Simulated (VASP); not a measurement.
Wanted: the native input for a VASP 6.6.1 run.

```yaml
Task: single point
Functional: PBE
Dispersion: D3(BJ)
Potentials_or_basis: VASP PAW PBE potentials, release 64 (Zn, H, S, O)
Cutoff: 520 eV
k_mesh: 2 × 2 × 1
Occupations: fermi-dirac, width 0.05 eV
Spin: no spin polarisation
Dipole_correction: no
Further_INCAR_settings: LREAL = Auto; ALGO = Fast; EDIFF = 1e-06; NBANDS = 73
```

The structure of ZnH12S2O12 lies in POSCAR:

```
ZnH12S2O12
1.0
    6.5559100000      0.0000000000      0.0000000000
   -0.5445450000      6.7977440000      0.0000000000
   -0.7416300000     -1.4293180000      6.6755210000
Zn H S O
1 12 2 12
Direct
   -0.0225407633     -0.0498963567     -0.0709307933
    0.6351676846      0.9261508716      0.1854986300
    0.3225839081      0.0857869984      0.7688688269
    0.7709418309      0.5686815972      0.7369612050
   -0.2175118724      0.3071212495      0.0780313626
    0.6137202567     -0.1548156168      0.7173372685
   -0.0043419193      0.7092934822      0.1963142652
    0.6627934408      1.0641156587      0.8254187201
    0.4713400201      0.0022334643     -0.0220507133
    0.0705399497      0.5917499913      0.8559781326
    0.6776994638     -0.3066029469      0.0444909094
    0.7003898018      1.2503375148      0.7671311348
   -0.0395051246     -0.0847224843      0.2485648686
    0.4242864025      0.4419084756      0.5878192878
    0.4254779252      0.4621588359      0.2840077950
    0.7407559821     -0.0080558591      0.7673857966
    0.0914843669      0.8270129036      0.1670880820
    0.4105427628      0.6351561379      0.7135772624
    0.5259714512      0.2796718558      0.1782931999
   -0.0220297180      0.6977229842      0.8198611015
    0.9245984057      0.2656313342      0.0922774417
    0.6427508756      0.3425053286      0.6275465241
    0.2118830569      0.4881661472      0.2110996280
    0.2702540695      0.2826361891      0.6121020367
    0.5754120106      0.6237186977      0.2842474767
    0.6092718519      0.8560945089      0.0646541296
    0.3471224915      0.0682314695      0.8949863239
```

These files were run (other wordings do the same):

INCAR

```
PREC = Accurate ; ENCUT = 520
EDIFF = 1E-6 ; ISMEAR = -1
SIGMA = 0.05 ; LREAL = Auto
LASPH = T ; NELM = 100
ALGO = Fast ; ISIF = 2
LWAVE = F ; LCHARG = F
GGA = PE ; IVDW = 12
NBANDS = 73
```

KPOINTS

```
regular mesh
0
Gamma
  2 2 1
```

Potentials or basis: VASP PAW PBE potentials, release 64 (Zn, H, S, O).

The run is started by

```console
$ cat potpaw_PBE.64/Zn/POTCAR potpaw_PBE.64/H/POTCAR potpaw_PBE.64/S/POTCAR potpaw_PBE.64/O/POTCAR > POTCAR
$ mpirun -np 1 vasp_std > vasp.out
```

Results of the run:

| Quantity | Value |
| --- | --- |
| Pressure | 1.7 GPa |
| Largest force | 15.183 eV/Å |
| Band gap on the k mesh | 1.27 eV, indirect (least direct gap 1.43 eV) |
| Dispersion energy per atom | -0.069 eV |

Caveat: the k mesh is coarse (spacing up to 0.94 Å⁻¹), so the values aren't converged; an odd mesh through Γ misses points on the zone boundary, where band edges often lie; forces of over 1 eV/Å show positions far from the minimum, so gaps and moduli don't describe the material at rest.

It took 2.8 min on 1 thread of Intel(R) Xeon(R) Platinum 8259CL CPU @ 2.50GHz (Skylake/Cascade Lake) (shared host), peak memory 0.37 GiB.
